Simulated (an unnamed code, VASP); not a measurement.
# HfNCl (HfNCl monolayer (from R-3m)): VASP beside the unnamed code

Aim: how closely do two programs agree when they are given the same cell, functional and k mesh? Of the first pair: The structure shown is the start of the unnamed-code relaxation below; VASP solves that cell, so the two are compared at the walk's first step.

Program: the unnamed code. Level of theory: plane waves, with VASP 6.6.1 beside it; PBEsol. Results are calculated unless marked as measured.

## Step 1: The starting structure

The cell holds 6 atoms: 2 Hf, 2 N and 2 Cl. Cell: a = 3.565 Å, b = 3.565 Å, c = 36.210 Å, α = 90.0°, β = 90.0°, γ = 120.0°. Vacuum lies along c. The height across the vacuum is the one that the program set for its solve, not the one typed.

Coordinates:

```
Hf N Cl
1.0
     3.56459    0.00000    0.00000
    -1.78229    3.08702    0.00000
     0.00000    0.00000   36.21041
Hf N Cl
2 2 2
Cartesian
  0.0000 2.0580 16.4005
  1.7823 1.0290 13.8047
  0.0000 2.0580 14.2486
  1.7823 1.0290 15.9566
  0.0000 0.0000 12.0000
  0.0000 0.0000 18.2052
```

## Step 2: unnamed code: relaxation, PBEsol

The unnamed code runs on its default PAW (the set named soft_2) files.

The two programs are compared at the cell with which this relaxation starts, whose forces are those of its first step.

File input.yaml:

```yaml
crystal:
  lattice:
    - [3.564587, 0.0, 0.0]
    - [-1.782293, 3.087023, 0.0]
    - [0.0, 0.0, 30.205207]
  atoms:
    - { symbol: Hf, position: [0.3333333, 0.6666667, 0.5429699] }
    - { symbol: Hf, position: [0.6666667, 0.3333333, 0.4570301] }
    - { symbol: "N", position: [0.3333333, 0.6666667, 0.471727] }
    - { symbol: "N", position: [0.6666667, 0.3333333, 0.528273] }
    - { symbol: Cl, position: [1.0, 0.0, 0.3972825] }
    - { symbol: Cl, position: [1.0, 0.0, 0.6027175] }
  periodic: [true, true, false]
basis:
  ecutwfc: 420
  xc_grid: 2
hamiltonian:
  xc: pbesol
kpoints:
  mp_grid: { grid: [11, 11, 1] }
scf:
  occupations: { method: fermi_dirac, width: 0.02 }
  max_iter: 100
relax:
  f_tol: 0.005
  max_steps: 60
  cell: {}
output:
  forces: true
checkpoint:
  write: "../cell.run"
  compress: false
  write_wavefunctions: false
  write_every: 100000
```

The run is started by

```sh
> dft run input.yaml --threads 4 --pin off --max-ram 10362MiB --backend cpu --events-out ev --progress --plain --runs-dir out
```

Numbers of over 12 decimals in the logs are rounded to 6 here.

Log:

```text
Warning: crystal.periodic: the lattice vector that does not repeat stood 0.000° off the slab's normal, 30.205 Å along it as the deck builds it. The run solves the slab on a vector along the normal, 36.210 Å long, with every atom where it was (on the deck's vector they left 24.00 Å outside them, and the widest stretch free of ions among them is 1.80 Å). A fractional position that the run reports is one of the run's ce [...]
crystal.periodic: the lattice vector that does not repeat stood 0.000° off the slab's normal, 30.205 Å along it as the deck builds it. The run solves the slab on a vector along the normal, 36.210 Å long, with every atom where it was (on the deck's vector they left 24.00 Å outside them, and the widest stretch free of ions among them is 1.80 Å). A fractional position that the run reports is one of the run's cell, which [...]
Engine: dft, aarch64-unknown-linux-gnu
Pseudopotentials: kind: paw
Pseudopotential: Hf, paw, valence charge 26, recommended cutoff 420 eV (normal), Hf.paw
Pseudopotential: N, paw, valence charge 5, recommended cutoff 420 eV (normal), N.paw
Pseudopotential: Cl, paw, valence charge 7, recommended cutoff 420 eV (normal), Cl.paw
Functional definition: PBEsol
  exchange = pbesol_x
  correlation = pbesol_c
Crystal: 6 atoms, lattice volume = 398.458 Å³
Basis set: ecut = 420 eV, 7663 PW (Γ), exchange–correlation on 48×48×486 points (8 copies of the dense FFT grid, shifted against one another)
Bands: 46, of which v1, the nominal top of the filled ones, is band 38 counted from 1 (37 counted from 0)
Symmetry: 12 space group operations
Space group: P-3m1 (ITA 164), of the structure as read, at distance tolerance 7.4e-5 Å
k-points: 16 of 121
Non-local potential: Hf, projectors of the file, l = 0: 3, l = 1: 2, l = 2: 2, l = 3: 3
Non-local potential: N, projectors of the file, l = 0: 2, l = 1: 2, l = 2: 1
Non-local potential: Cl, projectors of the file, l = 0: 2, l = 1: 2, l = 2: 2
PAW form: soft (Blöchl's): semilocal exchange-correlation on the pseudo side does not see the compensation charge
PAW frozen core: Hf, regenerated for the run's functional, and the local potential with it (the file was generated under x = pbe(κ = 0.804, μ = 0.219515), c = pbe(β = 0.066725))
PAW frozen core: N, regenerated for the run's functional, and the local potential with it (the file was generated under x = pbe(κ = 0.804, μ = 0.219515), c = pbe(β = 0.066725))
[...]
SCF iter   6: F=-34086.107750 eV  HF=-34086.107750 eV  |F-HF|=5.63e-8  |Δ(HF+E_count)|=   2.89e-7  Δρ=1.03e-5  dr2=3.14e-7  ethr=7.89e-10  ⟨swp⟩=7.8  Hψ=4247  notcnv=0
SCF 2 converged in 6 iterations: F = -34086.107750 eV  dr2 = 3.14e-7
relax step   2: F+E_penalty+E_count = -34086.10774996 eV  Δ(F+E_penalty+E_count) = +2.842e-4 eV  max|allowed force component| = 1.725e-1 eV/Å  Δτ_max = 0.0414 Å  P = +0.355 N/m  Ω = 397.379 Å³  energy of the carried Pulay correction = +4.089e-4 eV  fix = [c, alpha, beta]  (6 SCF iters, dr2 threshold 6.00e-7 eV, rejected (line search))
[...]
relax step   3: F+E_penalty+E_count = -34086.11181799 eV  Δ(F+E_penalty+E_count) = -3.784e-3 eV  max|allowed force component| = 9.491e-3 eV/Å  Δτ_max = 0.0169 Å  P = -0.021 N/m  Ω = 397.102 Å³  energy of the carried Pulay correction = +5.139e-4 eV  fix = [c, alpha, beta]  reactions: c -0.000 N/m  (10 SCF iters, accepted)
[...]
relax step   4: F+E_penalty+E_count = -34086.11183873 eV  Δ(F+E_penalty+E_count) = -2.074e-5 eV  max|allowed force component| = 3.194e-3 eV/Å  Δτ_max = 0.0004 Å  P = -0.012 N/m  Ω = 397.070 Å³  energy of the carried Pulay correction = +5.261e-4 eV  fix = [c, alpha, beta]  reactions: c -0.000 N/m  (5 SCF iters, dr2 threshold 5.63e-9 eV, accepted)
[...]
relax step   5: F+E_penalty+E_count = -34086.11130973 eV  Δ(F+E_penalty+E_count) = +5.290e-4 eV  max|allowed force component| = 3.229e-3 eV/Å  Δτ_max = 0.0000 Å  P = -0.021 N/m  Ω = 397.070 Å³  fix = [c, alpha, beta]  reactions: c -0.000 N/m  stress off target by 2.07e-2 N/m on what of the cell is left free  SCF on the basis re-selected at this cell (its energy is not comparable with the rows above)  (6 SCF iters)
basis re-selected at this cell: Δ(F+E_penalty+E_count) = +5.290e-4 eV, ΔP = -0.009 N/m vs the last step (what re-selecting the basis moved, of the pressure what is left beyond the Pulay correction that the steps carried, after the strain that the cell walked since its last selection, with what the two solves' SCF thresholds leave and, on support functions, any second-order correction that the steps lacked; it is no m [...]
SCF converged after 6 iterations
Free energy (F): -34086.111310 eV
Harris-Foulkes:  -34086.111310 eV  (|F-HF|=5.82e-11)
Internal energy: -34086.111310 eV  (E = F + TS)
E sigma→0 (E₀):  -34086.111310 eV
Fermi energy:    -5.478779 eV
--- Per-component energies (eV) ---
  E_band       = -1578.899528
  E_kinetic    = 1430.145707
  E_local      = -345715.343795  (includes V_loc(G=0)·N_el)
  E_nonlocal   = -2325.477628
  E_hartree    = 171575.734824
  E_xc         = -927.301422
  E_vxc        = -928.007444  (∫ρ·V_xc dr)
  E_paw        = -15142.595968  (= ΣΔE_a)
  E_vpaw       = 2808.313748  (= ΣTr[D̂ρ^β])
  E_aug_tail   = 0.000377  (compensation charges beyond the density's cutoff)
  E_ewald      = 157016.011351
  E_core_change = 2.715245  (= ΣΔE_core)
  E_smearing   = -0.000000  (= −TS)
  E_closure    = 0.000000  (closes the sum)
  Σ components = -34086.111310   (vs F -34086.111310, Δ=0.00e0)
--- Forces (eV/Å), atoms counted from 1 ---
  atom   1  Hf    -0.00000000     0.00000000     0.00246920
  atom   2  Hf     0.00000000     0.00000000    -0.00246920
  atom   3  N     -0.00000000    -0.00000000    -0.00322851
  atom   4  N      0.00000000     0.00000000     0.00322851
  atom   5  Cl     0.00000000     0.00000000    -0.00042023
  atom   6  Cl     0.00000000    -0.00000000     0.00042023
  max |Σ_I F_I| component: 9.71e-17 eV/Å
--- 2D stress c σ (N/m, compression-positive) ---
       -0.020723       0.000000      -0.000000
        0.000000      -0.020723       0.000000
       -0.000000       0.000000      -0.000000
  P = ½ c Tr σ = -0.0207 N/m
--- Relaxed structure (4 steps of the walk, 3 accepted, 1 SCFs on fresh bases) ---
  F+E_penalty+E_count = -34086.11130973 eV   max|allowed force component| = 3.229e-3 eV/Å   (the final SCF, on the basis selected at the relaxed cell)
  cell:  # Å, volume = 397.0700 Å³
    - [3.558373, -2.8817189300969604e-7, 0]
    - [-1.779186, 3.081642, 0]
    - [0, 0, 36.210413]
  atoms:
    - { symbol: Hf, position: [0.333333, 0.666667, 0.452869] }
    - { symbol: Hf, position: [0.666667, 0.333333, 0.381289] }
    - { symbol: N, position: [0.333333, 0.666667, 0.393509] }
    - { symbol: N, position: [0.666667, 0.333333, 0.440649] }
    - { symbol: Cl, position: [1.000000, 0, 0.331863] }
    - { symbol: Cl, position: [1.000000, 0, 0.502295] }
```

Run time: 45 s. Hardware: 4 threads of Arm Neoverse N1, shared host; peak memory 1 GiB.

In the SCF lines HF is the Harris–Foulkes energy and dr2 the Hartree energy of the density residual, in eV; the loop may stop once dr2 is under the threshold and the program's other checks hold. Hψ counts applications of the Hamiltonian.

## Step 3: VASP: single point, PBEsol, start cell, pair 1

The same cell, functional, mesh and smearing now go to VASP, with its own data sets.

Lines of VASP's logs that name or quote its potential files are left out.

File INCAR:

```
SYSTEM = HfNCl
PREC = Accurate
ENCUT = 520
EDIFF = 1E-06
NELM = 120
ISMEAR = -1
SIGMA = 0.02
LREAL = .FALSE.
ALGO = Normal
GGA = PS
NBANDS = 28
LASPH = .TRUE.
LORBIT = 11
LWAVE = .FALSE.
LCHARG = .FALSE.
ISIF = 2
LDIPOL = .TRUE.
IDIPOL = 3
DIPOL = 0.5 0.5 0.417
LVHAR = .TRUE.
GGA_COMPAT = .FALSE.
EFERMI = MIDGAP
NELMDL = -8
KPAR = 2
```

File POSCAR:

```
HfNCl
1.0
    3.5645870000      0.0000000000      0.0000000000
   -1.7822930000      3.0870230000      0.0000000000
    0.0000000000      0.0000000000     36.2104130000
Hf N Cl
2 2 2
Direct
    0.3333331858      0.6666665587      0.4529226993
    0.6666668142      0.3333334413      0.3812353369
    0.3333331858      0.6666665587      0.3934948767
    0.6666668142      0.3333334413      0.4406631595
    0.0000000000      0.0000000000      0.3313963859
    0.0000000000      0.0000000000      0.5027616504
```

File KPOINTS:

```
Automatic mesh
0
Gamma
11 11 1
0 0 0
```

Potentials, in the order of the species: Hf_pv, N and Cl (PBE family, release 64).

The run is started by

```sh
> mpirun -np 2 vasp_std
```

Log:

```text
[banner, memory and clock lines left out]
running    2 mpi-ranks, on    1 nodes
 distrk:  each k-point on    1 cores,    2 groups
 distr:  one band on    1 cores,    1 groups

 POSCAR found type information on POSCAR HfN Cl
 POSCAR found :  3 types and       6 ions
|                                                                             |
|               ----> ADVICE to this user running VASP <----                  |
|                                                                             |
|     You enforced a specific xc type in the INCAR file but a different       |
|     [... a line on the potential file left out ...]
|     I HOPE YOU KNOW WHAT YOU ARE DOING!                                     |
|                                                                             |

 LDA part: xc-table for (Slater+PW92), standard interpolation
 POSCAR, INCAR and KPOINTS ok, starting setup
 FFT: planning ... GRIDC
 FFT: planning ... GRID_SOFT
 FFT: planning ... GRID
 WAVECAR not read
 entering main loop
       N       E                     dE             d eps       ncg     rms          rms(c)
DAV:   1     0.342188663052E+03    0.34219E+03   -0.19937E+04  1120   0.121E+03
DAV:   2    -0.691365801531E+01   -0.34910E+03   -0.34250E+03  1300   0.260E+02
DAV:   3    -0.610074020646E+02   -0.54094E+02   -0.53752E+02  1032   0.101E+02
DAV:   4    -0.631209919859E+02   -0.21136E+01   -0.21058E+01  1180   0.230E+01
DAV:   5    -0.631685357098E+02   -0.47544E-01   -0.47506E-01  1196   0.311E+00
DAV:   6    -0.631702798746E+02   -0.17442E-02   -0.17437E-02  1224   0.621E-01
DAV:   7    -0.631703721497E+02   -0.92275E-04   -0.92268E-04  1232   0.119E-01
DAV:   8    -0.631703747740E+02   -0.26243E-05   -0.26238E-05  1200   0.206E-02    0.792E+01
DAV:   9    -0.540499082377E+02    0.91205E+01   -0.50134E+01  1096   0.346E+01    0.554E+01
DAV:  10    -0.539841265347E+02    0.65782E-01   -0.37630E+00  1040   0.113E+01    0.111E+01
DAV:  11    -0.539553590366E+02    0.28767E-01   -0.21880E-01  1248   0.275E+00    0.225E+00
DAV:  12    -0.539484496817E+02    0.69094E-02   -0.10088E-01  1104   0.178E+00    0.119E+00
DAV:  13    -0.539460824973E+02    0.23672E-02   -0.14068E-02  1104   0.698E-01    0.478E-01
DAV:  14    -0.539461337501E+02   -0.51253E-04   -0.22582E-03  1040   0.257E-01    0.565E-01
[...]
DAV:  20    -0.539463064319E+02   -0.10132E-03   -0.20428E-05  1084   0.161E-02    0.727E-03
DAV:  21    -0.539463437850E+02   -0.37353E-04   -0.20399E-06  1000   0.519E-03    0.489E-03
DAV:  22    -0.539463727002E+02   -0.28915E-04   -0.86349E-07   772   0.452E-03    0.198E-03
DAV:  23    -0.539464088042E+02   -0.36104E-04   -0.77992E-07   828   0.403E-03    0.371E-03
DAV:  24    -0.539464236332E+02   -0.14829E-04   -0.40635E-07   780   0.297E-03    0.139E-03
DAV:  25    -0.539464252345E+02   -0.16012E-05   -0.83968E-08   728   0.121E-03    0.661E-04
DAV:  26    -0.539464310176E+02   -0.57832E-05   -0.10562E-07   660   0.112E-03    0.108E-03
DAV:  27    -0.539464312060E+02   -0.18835E-06   -0.78089E-09   604   0.494E-04
   1 F= -.53946431E+02 E0= -.53946431E+02  d E =0.000000E+00
```

Parts of OUTCAR (step 3):

```text
ion  position               nearest neighbor table
   1  0.333  0.667  0.453-   4 2.11   4 2.11   4 2.11   3 2.15   6 2.74   6 2.74   6 2.74   2 3.31
                             2 3.31   2 3.31
   2  0.667  0.333  0.381-   3 2.11   3 2.11   3 2.11   4 2.15   5 2.74   5 2.74   5 2.74   1 3.31
                             1 3.31   1 3.31
   3  0.333  0.667  0.393-   2 2.11   2 2.11   2 2.11   1 2.15
   4  0.667  0.333  0.441-   1 2.11   1 2.11   1 2.11   2 2.15
   5  0.000  0.000  0.331-   2 2.74   2 2.74   2 2.74
   6  0.000  0.000  0.503-   1 2.74   1 2.74   1 2.74

  LATTYP: Found a hexagonal cell.
 ALAT       =     3.5645870000
 C/A-ratio  =    10.1583754303

 Subroutine GETGRP returns: Found 12 space group operations
 (whereof  6 operations were pure point group operations)

The static configuration has the point symmetry C_3v.
 The point group associated with its full space group is D_3d.

 Found     16 irreducible k-points:

   k-points           NKPTS =     16   k-points in BZ     NKDIM =     16   number of bands    NBANDS=     28

   dimension x,y,z NGX =    28 NGY =   28 NGZ =  270
   dimension x,y,z NGXF=    56 NGYF=   56 NGZF=  540

   ENCUT  =  520.0 eV  38.22 Ry    6.18 a.u.   6.63  6.63 67.33*2*pi/ulx,y,z

   NELECT =      44.0000    total number of electrons

 k-points in reciprocal lattice and weights: Automatic mesh
   0.00000000  0.00000000  0.00000000       0.008
   0.09090909  0.00000000  0.00000000       0.050
   0.18181818  0.00000000  0.00000000       0.050
   0.27272727  0.00000000  0.00000000       0.050
   0.36363636  0.00000000  0.00000000       0.050
   0.45454545  0.00000000  0.00000000       0.050
   0.09090909  0.09090909  0.00000000       0.050
   0.18181818  0.09090909  0.00000000       0.099
   0.27272727  0.09090909  0.00000000       0.099
[...]
0.27272727  0.27272727  0.00000000       0.050
   0.36363636  0.27272727  0.00000000       0.050

 dipolmoment           0.000000      0.000000     -0.000002 electrons x Angstroem

 average (electrostatic) potential at core
       1 -45.2375       2 -45.2375       3 -70.8611       4 -70.8611       5 -99.1039
       6 -99.1039

 E-fermi :  -3.0378

 k-point     1 :       0.0000    0.0000    0.0000
  band No.  band energies     occupation
    ...
     18      -5.5132      2.00000
     19      -5.5132      2.00000
     20      -5.4585      2.00000
     21      -5.4585      2.00000
     22      -4.2293      2.00000
     23      -0.7742      0.00000
     24      -0.7742      0.00000
     25      -0.3484      0.00000
     26       0.3910      0.00000
     27       0.3910      0.00000
    ...

 k-point     2 :       0.0909    0.0000    0.0000
  band No.  band energies     occupation
    ...
     18      -5.8818      2.00000
     19      -5.6755      2.00000
     20      -5.6525      2.00000
     21      -5.4549      2.00000
     22      -4.2399      2.00000
     23      -0.7088      0.00000
     24      -0.7000      0.00000
     25      -0.2860      0.00000
     26       0.4652      0.00000
     27       0.6935      0.00000
    ...

 k-point     3 :       0.1818    0.0000    0.0000
  band No.  band energies     occupation
    ...
     18      -6.2034      2.00000
     19      -5.9060      2.00000
     20      -5.8990      2.00000
     21      -5.5145      2.00000
     22      -4.4048      2.00000
     23      -0.5689      0.00000
     24      -0.5505      0.00000
     25       0.0208      0.00000
     26       0.6504      0.00000
     27       1.2900      0.00000
    ...

  Total       -1.3307453     -1.3307454     -1.3857994     -0.0000002     -0.0000000     -0.0000000
  in kB       -5.3508522     -5.3508526     -5.5722219     -0.0000009     -0.0000000     -0.0000000
  external PRESSURE =      -5.4246422 kB  Pullay stress =       0.0000000 kB

  energy-cutoff  :      520.00
  volume of cell :      398.46
      direct lattice vectors                 reciprocal lattice vectors
     3.564587000  0.000000000  0.000000000     0.280537409  0.161968298  0.000000000
    -1.782293000  3.087023000  0.000000000     0.000000000  0.323936686  0.000000000
     0.000000000  0.000000000 36.210413000     0.000000000  0.000000000  0.027616365

 POSITION                                       TOTAL-FORCE (eV/Angst)
 -----------------------------------------------------------------------------------
     -0.00000      2.05802     16.40052        -0.000000      0.000000     -0.065379
      1.78229      1.02901     13.80469         0.000000     -0.000000      0.065379
     -0.00000      2.05802     14.24861         0.000000      0.000000     -0.001108
      1.78229      1.02901     15.95659        -0.000000      0.000000      0.001108
      0.00000      0.00000     12.00000         0.000000      0.000000      0.186731
      0.00000      0.00000     18.20521         0.000000     -0.000000     -0.186731
 -----------------------------------------------------------------------------------
    total drift:                                0.000000     -0.000000      0.000017

  FREE ENERGIE OF THE ION-ELECTRON SYSTEM (eV)
  ---------------------------------------------------
  free  energy   TOTEN  =       -53.9464312060 eV

  energy  without entropy=      -53.9464312060  energy(sigma->0) =      -53.94643121

 vacuum level on the upper side and lower side of the slab         2.464         2.464

 total charge
# of ion       s       p       d       tot
------------------------------------------
    1        0.321   6.559   1.626   8.507
    2        0.321   6.559   1.626   8.507
    3        1.246   2.551   0.000   3.797
    4        1.246   2.551   0.000   3.797
    5        1.591   3.514   0.000   5.104
    6        1.591   3.514   0.000   5.104
--------------------------------------------------
tot          6.316  25.248   3.253  34.816

[... 3 further parts left out ...]
```

(Part 1 of 2 ends here.)

[Lines on the potential files, build, host, timing and source positions are cut from VASP's logs without a mark.]

[Logs are printed without paths, hosts, clocks, repeated set-up lines and the standing remarks that a program may print on its own settings, such as how far it seeks lower states.]

[Hosts, paths, dates, database ids (printed as entryN), source tags and the programs' standing remarks are cut or masked in the printed files.]

[VASP runs that did not converge can be left out without a line of their own.]
